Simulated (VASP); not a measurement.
Input of a VASP 6.6.1 run:

INCAR

```
PREC     = Accurate       # precision mode
ENCUT    = 520            # plane-wave cutoff, eV
EDIFF    = 1E-7           # SCF threshold, eV
ISMEAR   = -1             # smearing method
SIGMA    = 0.05           # smearing width, eV
LREAL    = F              # projectors in reciprocal space
LASPH    = T              # aspherical terms in the spheres
NELM     = 60             # most SCF steps
ALGO     = Normal         # electronic algorithm
ISIF     = 2              # what is computed and relaxed
LWAVE    = F              # write WAVECAR
LCHARG   = F              # write CHGCAR
GGA      = PS             # functional
NBANDS   = 17             # bands
```

File KPOINTS:

```
regular mesh
0
Gamma
  4 4 4
```

Contents of POSCAR:

```
TlI
1.0
    4.1864248436      0.0000000000      0.0000000000
    0.0000000000      4.1864248436      0.0000000000
    0.0000000000      0.0000000000      4.1864248436
Tl I
1 1
Direct
    0.0000000000      0.0000000000      0.0000000000
    0.5000000000      0.5000000000      0.5000000000
```

Potentials or basis: VASP PAW PBE potentials, release 64 (Tl_d, I).

Launch:

```bash
$ cat potpaw_PBE.64/Tl_d/POTCAR potpaw_PBE.64/I/POTCAR > POTCAR
$ mpirun -np 1 vasp_std > vasp.out
```

(1) What does it give for the band gap on the k mesh?

(2) Predict the pressure.

Results:

(1) 1.56 eV, indirect (least direct gap 1.84 eV).

(2) -0.6 GPa.

Caveat: the PAW data sets were made with another functional, which shifts forces and pressure a little; spin-orbit coupling is left out, which as a rule narrows the gap of such compounds by several tenths of an eV.

Run time: the PBEsol single point behind this (2 atoms in its input) took 21 s of wall time on one MPI rank of AMD EPYC 7R43 (Zen 3). The host was shared with other jobs.
